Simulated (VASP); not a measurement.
# Si in VASP: a series of runs, part 2 of 2

VASP 6.6.1. The steps go on from the part before.

## (3) Single point, PBE (mode 4 frozen in at -0.036 Å and mode 5 at -0.036 Å (largest displacements))

File INCAR:

```
ALGO = Normal
EDIFF = 1E-6
ENCUT = 520
GGA = PE
ISIF = 2
ISMEAR = 0
LASPH = T
LCHARG = F
LREAL = F
LWAVE = F
NBANDS = 11
NELM = 60
PREC = Accurate
SIGMA = 0.05
```

File KPOINTS:

```
k-points
0
Gamma
  8 8 8
```

File POSCAR:

```
Si
1.0
    0.0000000000      2.7348812168      2.7348812168
    2.7348812168      0.0000000000      2.7348812168
    2.7348812168      2.7348812168      0.0000000000
Si
2
Direct
    0.5000000000      0.5000000000      0.4868367226
    0.7500000000      0.7500000000      0.7631632774
```

Potentials or basis: VASP PAW PBE potentials, release 64 (Si).

The run is started by

```bash
$ cat potpaw_PBE.64/Si/POTCAR > POTCAR
$ mpirun -np 1 vasp_std > vasp.out
```

OUTCAR:

```text
EDIFF = 1E-6
   ENCUT = 520
   GGA = PE
   ISIF = 2
   ISMEAR = 0
   LASPH = T
   LREAL = F
   NELM = 60
   PREC = Accurate

 ion  position               nearest neighbor table
   1  0.500  0.500  0.487-   2 2.29   2 2.37   2 2.37   2 2.45
   2  0.750  0.750  0.763-   1 2.29   1 2.37   1 2.37   1 2.45

  LATTYP: Found a face centered cubic cell.
 ALAT       =     5.4697624336

  Lattice vectors:

 A1 = (   0.0000000000,   2.7348812168,   2.7348812168)
 A2 = (   2.7348812168,   0.0000000000,   2.7348812168)
 A3 = (   2.7348812168,   2.7348812168,   0.0000000000)

Analysis of symmetry for initial positions (statically):
=====================================================================
 Subroutine PRICEL returns:
 Original cell was already a primitive cell.

 Routine SETGRP: Setting up the symmetry group for a
 face centered cubic supercell.

 Subroutine GETGRP returns: Found  4 space group operations
 (whereof  2 operations were pure point group operations)
 out of a pool of 48 trial point group operations.

The static configuration has the point symmetry C_1h.
 The point group associated with its full space group is C_2h.

Analysis of symmetry for dynamics (positions and initial velocities):
=====================================================================
 Subroutine PRICEL returns:
 Original cell was already a primitive cell.

 Routine SETGRP: Setting up the symmetry group for a
 face centered cubic supercell.

 Subroutine GETGRP returns: Found  4 space group operations
 (whereof  2 operations were pure point group operations)
 out of a pool of 48 trial point group operations.

The dynamic configuration has the point symmetry C_1h.
 The point group associated with its full space group is C_2h.

 Subroutine INISYM returns: Found  4 space group operations
 (whereof  2 operations are pure point group operations),
 and found     1 'primitive' translations

[... 115 lines left out ...]
  volume/ion in A,a.u.               =      20.46       138.04
  Fermi-wavevector in a.u.,A,eV,Ry     =   0.950218  1.795651 12.284881  0.902913
  Thomas-Fermi vector in A             =   2.078574
   LORBIT       =      0    0 simple, 1 ext, 2 COOP (PROOUT), +10 PAW based schemes
   GGA     = PE    functional components
   LHFCALC =     F    Hartree Fock is set to
   AEXX    =    0.0000 exact exchange contribution
   IVDW    =     0    specifies the selected vdW correction
   LEPSILON=     F    determine dielectric tensor
   LRPA    =     F    only Hartree local field effects (RPA)
 non-spin polarized calculation
 Gauss-broadening in eV      SIGMA  =   0.05
  energy-cutoff  :      520.00
  volume of cell :       40.91
 maximum number of plane-waves:      1124
 NGX is ok and might be reduce to    30
   NGX = 15   NGY = 15   NGZ = 15

 number of electron       8.0000000 magnetization

 Free energy of the ion-electron system (eV)
  ---------------------------------------------------
  ext. energy  EPLUGINS =         0.00000000
  ---------------------------------------------------
  free energy    TOTEN  =       -10.77849202 eV

  energy without entropy =      -10.77839009  energy(sigma->0) =      -10.77844106

 E-fermi :   6.1304     XC(G=0):  -9.3263

 val. band max:        6.1041120939   @ k =   0.0000   0.0000   0.0000
 cond. band min:       6.1760661390   @ k =   0.0000   0.5000   0.5000
 fundamental gap:      0.0719540451
 Fermi energy:         6.1304088570

 k-point     1 :       0.0000    0.0000    0.0000
  band No.  band energies     occupation
      1      -6.2116      2.00000
      2       5.1347      2.00000
      3       5.6222      2.00000
      4       6.1041      1.54299
      5       7.8748      0.00000
      6       8.1255      0.00000
      7       8.4531      0.00000
      8       8.7262      0.00000
      9      13.3181      0.00000
     10      13.3506      0.00000
     11      13.4531      0.00000
[... 309 lines left out ...]
 k-point    24 :       0.0000    0.3750    0.1250
  band No.  band energies     occupation
      1      -4.6991      2.00000
      2       0.4330      2.00000
      3       3.5165      2.00000
      4       4.2834      2.00000
      5       7.8960      0.00000
      6       9.3093      0.00000
      7       9.8565      0.00000
      8      10.8823      0.00000
      9      14.9222      0.00000
     10      15.1128      0.00000
     11      15.3906      0.00000

 [... further k-points ...]
[... 5 lines left out ...]
  --------------------------------------------------------------------------------------
  -------------------------------------------------------------------------------------
  Total        0.0469769      0.0469769      0.1292333      0.1049308     -0.6549287     -0.6549287
  in kB        1.8397120      1.8397120      5.0610394      4.1093013    -25.6483358    -25.6483358
  external PRESSURE =       2.9134878 kB  Pullay stress =       0.0000000 kB

 VOLUME and BASIS-vectors are now :
 -----------------------------------------------------------------------------
  energy-cutoff  :      520.00
  volume of cell :       40.91
      direct lattice vectors                 reciprocal lattice vectors
     0.000000000  2.734881217  2.734881217    -0.182823297  0.182823297  0.182823297
     2.734881217  0.000000000  2.734881217     0.182823297 -0.182823297  0.182823297
     2.734881217  2.734881217  0.000000000     0.182823297  0.182823297 -0.182823297

 POSITION                                       TOTAL-FORCE (eV/Angst)
 -----------------------------------------------------------------------------------
      2.69888      2.69888      2.73488         0.935376      0.935376     -0.176781
      4.13832      4.13832      4.10232        -0.935376     -0.935376      0.176781
 -----------------------------------------------------------------------------------
    total drift:                                0.000000      0.000000      0.000000

  FREE ENERGIE OF THE ION-ELECTRON SYSTEM (eV)
  ---------------------------------------------------
  free  energy   TOTEN  =       -10.7784920250 eV

  energy  without entropy=      -10.7783900922  energy(sigma->0) =      -10.77844106
```

OSZICAR:

```text
N       E                     dE             d eps       ncg     rms          rms(c)
DAV:   1     0.795390591106E+01    0.79539E+01   -0.33014E+03  3308   0.588E+02
DAV:   2    -0.103835036699E+02   -0.18337E+02   -0.17620E+02  4436   0.848E+01
DAV:   3    -0.109446380014E+02   -0.56113E+00   -0.55983E+00  4177   0.131E+01
DAV:   4    -0.109490705015E+02   -0.44325E-02   -0.44320E-02  3959   0.149E+00
DAV:   5    -0.109491171064E+02   -0.46605E-04   -0.46604E-04  4193   0.139E-01    0.477E+00
DAV:   6    -0.108313401171E+02    0.11778E+00   -0.66134E-02  3776   0.106E+00    0.290E+00
DAV:   7    -0.107770011393E+02    0.54339E-01   -0.12953E-01  3855   0.160E+00    0.171E-01
DAV:   8    -0.107782681636E+02   -0.12670E-02   -0.60924E-03  3792   0.423E-01    0.821E-02
DAV:   9    -0.107784630295E+02   -0.19487E-03   -0.19240E-04  4152   0.866E-02    0.622E-02
DAV:  10    -0.107784915486E+02   -0.28519E-04   -0.27683E-05  3865   0.293E-02    0.631E-03
DAV:  11    -0.107784920250E+02   -0.47634E-06   -0.23628E-06  4126   0.793E-03
   1 F= -.10778492E+02 E0= -.10778441E+02  d E =-.101933E-03
```

stdout:

```text
POSCAR found type information on POSCAR Si
 POSCAR found :  1 types and       2 ions
 scaLAPACK will be used
 LDA part: xc-table for (Slater+PW92), standard interpolation
 POSCAR, INCAR and KPOINTS ok, starting setup
 FFT: planning ... GRIDC
 FFT: planning ... GRID_SOFT
 FFT: planning ... GRID
 WAVECAR not read
 entering main loop
```

Run time: 24 s. Hardware: 1 thread of Intel Xeon 6975P-C (Granite Rapids), shared host; peak memory 0.19 GiB.

Results:

```
Free energy            : -10.7785 eV
Pressure               : 0.3 GPa
Largest force          : 1.335 eV/Å
Band gap on the k mesh : 0.07 eV, indirect (least direct gap 1.77 eV)
```

Forces on the atoms (eV/Å):
```
Si   0.935  0.935 -0.177
Si  -0.935 -0.935  0.177
```

Stress tensor (GPa, compression positive):
```
 0.18  0.41 -2.56
 0.41  0.18 -2.56
-2.56 -2.56  0.51
```

Levels at points of the mesh, in eV from the valence-band top:
| k point | band 1 | band 2 | band 3 | band 4 | band 5 | band 6 | band 7 | band 8 | band 9 |
| --- | --- | --- | --- | --- | --- | --- | --- | --- | --- |
| (0.00, 0.00, 0.00) | -12.32 | -0.97 | -0.48 | 0.00 | 1.77 | 2.02 | 2.35 | 2.62 | 7.21 |
| (0.50, 0.00, 0.00) | -10.05 | -7.36 | -1.97 | -1.35 | 0.95 | 2.47 | 3.22 | 7.18 | 9.97 |
| (0.00, 0.00, 0.50) | -9.87 | -7.72 | -1.77 | -1.42 | 1.07 | 2.77 | 3.19 | 7.32 | 9.68 |
| (0.50, 0.50, 0.50) | -10.19 | -7.02 | -1.94 | -1.57 | 0.86 | 2.50 | 2.95 | 7.07 | 10.30 |
| (0.50, 0.50, 0.00) | -8.29 | -8.23 | -3.29 | -3.25 | 0.22 | 0.26 | 9.45 | 9.49 | 10.28 |
| (0.00, 0.50, 0.50) | -8.48 | -8.02 | -3.41 | -3.16 | 0.07 | 0.42 | 9.39 | 9.50 | 10.33 |

Caveat: the cell differs from its parent crystal (mode 4 frozen in at -0.036 Å and mode 5 at -0.036 Å (largest displacements)); forces of over 1 eV/Å act on the atoms, so gaps and moduli don't describe the material at rest.

## (4) Single point, PBE (mode 4 frozen in at -0.024 Å and mode 5 at -0.024 Å (largest displacements))

File INCAR:

```
PREC = Accurate
ENCUT = 520
EDIFF = 1E-7
ISMEAR = 0
SIGMA = 0.05
LREAL = F
LASPH = T
NELM = 100
ALGO = Normal
ISIF = 2
LWAVE = F
LCHARG = T
GGA = PE
LELF = T
LVHAR = T
NBANDS = 11
```

File KPOINTS:

```
regular mesh
0
Gamma
  8 8 8
```

File POSCAR:

```
Si
1.0
    0.0000000000      2.7348812168      2.7348812168
    2.7348812168      0.0000000000      2.7348812168
    2.7348812168      2.7348812168      0.0000000000
Si
2
Direct
    0.5000000000      0.5000000000      0.4912244818
    0.7500000000      0.7500000000      0.7587755182
```

The run is started by

```bash
$ cat potpaw_PBE.64/Si/POTCAR > POTCAR
$ mpirun -np 1 vasp_std > vasp.out
```

Run time: 29 s. Hardware: 1 thread of Intel Xeon 6975P-C (Granite Rapids), shared host; peak memory 0.19 GiB.

Results (log left out):

| Quantity | Value |
| --- | --- |
| Free energy | -10.8160 eV |
| Pressure | 0.1 GPa |
| Largest force | 0.889 eV/Å |
| Band gap on the k mesh | 0.30 eV, indirect (least direct gap 2.03 eV) |

Forces on the atoms (eV/Å):
```
Si   0.626  0.626 -0.078
Si  -0.626 -0.626  0.078
```

Stress tensor (GPa, compression positive):
```
 0.05  0.18 -1.69
 0.18  0.05 -1.69
-1.69 -1.69  0.19
```

Levels at points of the mesh, in eV from the valence-band top:
| k point | band 1 | band 2 | band 3 | band 4 | band 5 | band 6 | band 7 | band 8 |
| --- | --- | --- | --- | --- | --- | --- | --- | --- |
| (0.00, 0.00, 0.00) | -12.14 | -0.65 | -0.32 | 0.00 | 2.03 | 2.21 | 2.42 | 2.79 |
| (0.50, 0.00, 0.00) | -9.87 | -7.19 | -1.71 | -1.29 | 1.13 | 2.77 | 3.27 | 7.36 |
| (0.00, 0.00, 0.50) | -9.75 | -7.43 | -1.57 | -1.34 | 1.20 | 2.97 | 3.25 | 7.45 |
| (0.50, 0.50, 0.50) | -9.97 | -6.97 | -1.69 | -1.44 | 1.07 | 2.78 | 3.08 | 7.28 |
| (0.50, 0.50, 0.00) | -8.09 | -8.07 | -3.12 | -3.10 | 0.41 | 0.43 | 9.61 | 9.63 |
| (0.00, 0.50, 0.50) | -8.23 | -7.92 | -3.20 | -3.04 | 0.30 | 0.54 | 9.57 | 9.65 |

Caveat: the cell differs from its parent crystal (mode 4 frozen in at -0.024 Å and mode 5 at -0.024 Å (largest displacements)). A k mesh can miss the band edges.

## (5) Single point, PBE (mode 4 frozen in at -0.060 Å and mode 5 at -0.012 Å (largest displacements))

File INCAR:

```
SYSTEM = Si
PREC = Accurate
ENCUT = 520
EDIFF = 1E-6
ISMEAR = 0
SIGMA = 0.05
LREAL = .FALSE.
LASPH = .TRUE.
NELM = 80
ALGO = Normal
ISIF = 2
LWAVE = .FALSE.
LCHARG = .FALSE.
GGA = PE
NBANDS = 11
```

File KPOINTS:

```
regular mesh
0
G
  8 8 8
  0 0 0
```

File POSCAR:

```
Si
1.0
    0.0000000000      2.7348812168      2.7348812168
    2.7348812168      0.0000000000      2.7348812168
    2.7348812168      2.7348812168      0.0000000000
Si
2
Direct
    0.5087755182      0.4912244818      0.4868367226
    0.7412244818      0.7587755182      0.7631632774
```

Potentials or basis: VASP PAW PBE potentials, release 64 (Si).

The run is started by

```bash
$ cat potpaw_PBE.64/Si/POTCAR > POTCAR
$ mpirun -np 1 vasp_std > vasp.out
```

OUTCAR:

```text
SYSTEM = Si
   PREC = Accurate
   ENCUT = 520
   EDIFF = 1E-6
   ISMEAR = 0
   LREAL = .FALSE.
   LASPH = .TRUE.
   NELM = 80
   ISIF = 2
   GGA = PE

 ion  position               nearest neighbor table
   1  0.509  0.491  0.487-   2 2.29   2 2.32   2 2.43   2 2.45
   2  0.741  0.759  0.763-   1 2.29   1 2.32   1 2.43   1 2.45

  LATTYP: Found a face centered cubic cell.
 ALAT       =     5.4697624336

  Lattice vectors:

 A1 = (   0.0000000000,   2.7348812168,   2.7348812168)
 A2 = (   2.7348812168,   0.0000000000,   2.7348812168)
 A3 = (   2.7348812168,   2.7348812168,   0.0000000000)
[... 515 lines left out ...]
      7      10.1924      0.00000
      8      10.4760      0.00000
      9      12.7787      0.00000
     10      13.5670      0.00000
     11      15.4417      0.00000

 [... further k-points ...]
[... 5 lines left out ...]
  --------------------------------------------------------------------------------------
  -------------------------------------------------------------------------------------
  Total       -0.0477616      0.1789806      0.1875398      0.0578541     -1.1107209     -0.2200538
  in kB       -1.8704405      7.0092425      7.3444406      2.2656823    -43.4980818     -8.6177513
  external PRESSURE =       4.1610809 kB  Pullay stress =       0.0000000 kB

 VOLUME and BASIS-vectors are now :
 -----------------------------------------------------------------------------
  energy-cutoff  :      520.00
  volume of cell :       40.91
      direct lattice vectors                 reciprocal lattice vectors
     0.000000000  2.734881217  2.734881217    -0.182823297  0.182823297  0.182823297
     2.734881217  0.000000000  2.734881217     0.182823297 -0.182823297  0.182823297
     2.734881217  2.734881217  0.000000000     0.182823297  0.182823297 -0.182823297

 POSITION                                       TOTAL-FORCE (eV/Angst)
 -----------------------------------------------------------------------------------
      2.67488      2.72288      2.73488         1.518421      0.313078     -0.100698
      4.16232      4.11432      4.10232        -1.518421     -0.313078      0.100698
 -----------------------------------------------------------------------------------
    total drift:                                0.000000     -0.000000     -0.000000

  FREE ENERGIE OF THE ION-ELECTRON SYSTEM (eV)
  ---------------------------------------------------
  free  energy   TOTEN  =       -10.7495093728 eV

  energy  without entropy=      -10.7494490198  energy(sigma->0) =      -10.74947920
```

It took 43 s on 1 thread of Intel Xeon 6975P-C (Granite Rapids), shared host; peak memory 0.23 GiB.

Results:

| Item | Value |
| --- | --- |
| Free energy | -10.7495 eV |
| Pressure | 0.4 GPa |
| Largest force | 1.554 eV/Å |
| Band gap on the k mesh | zero (band 4 reaches 6.19 eV, above the bottom of band 5 at 6.07 eV) |

Forces on the atoms (eV/Å):
```
Si   1.518  0.313 -0.101
Si  -1.518 -0.313  0.101
```

Levels at points of the mesh, in eV from the Fermi level:
```
           k point  band 1  band 2  band 3  band 4  band 5  band 6  band 7  band 8
(0.00, 0.00, 0.00)  -12.33   -1.07   -0.46    0.09    1.71    2.00    2.40    2.61
(0.50, 0.00, 0.00)  -10.16   -7.14   -2.08   -1.36    0.88    2.36    3.15    7.09
(0.00, 0.50, 0.00)   -9.95   -7.60   -1.92   -1.30    1.01    2.52    3.33    7.25
(0.00, 0.00, 0.50)   -9.88   -7.72   -1.85   -1.34    1.06    2.64    3.30    7.30
(0.50, 0.50, 0.50)  -10.21   -7.03   -2.05   -1.46    0.85    2.39    3.04    7.05
(0.50, 0.50, 0.00)   -8.29   -8.26   -3.28   -3.25    0.21    0.24    9.46    9.49
(0.00, 0.50, 0.50)   -8.62   -7.87   -3.51   -3.11   -0.04    0.54    9.33    9.51
(0.50, 0.00, 0.50)   -8.35   -8.20   -3.31   -3.23    0.17    0.28    9.45    9.49
```

Caveat: the cell differs from its parent crystal (mode 4 frozen in at -0.060 Å and mode 5 at -0.012 Å (largest displacements)); forces of over 1 eV/Å act on the atoms, so gaps and moduli don't describe the material at rest.
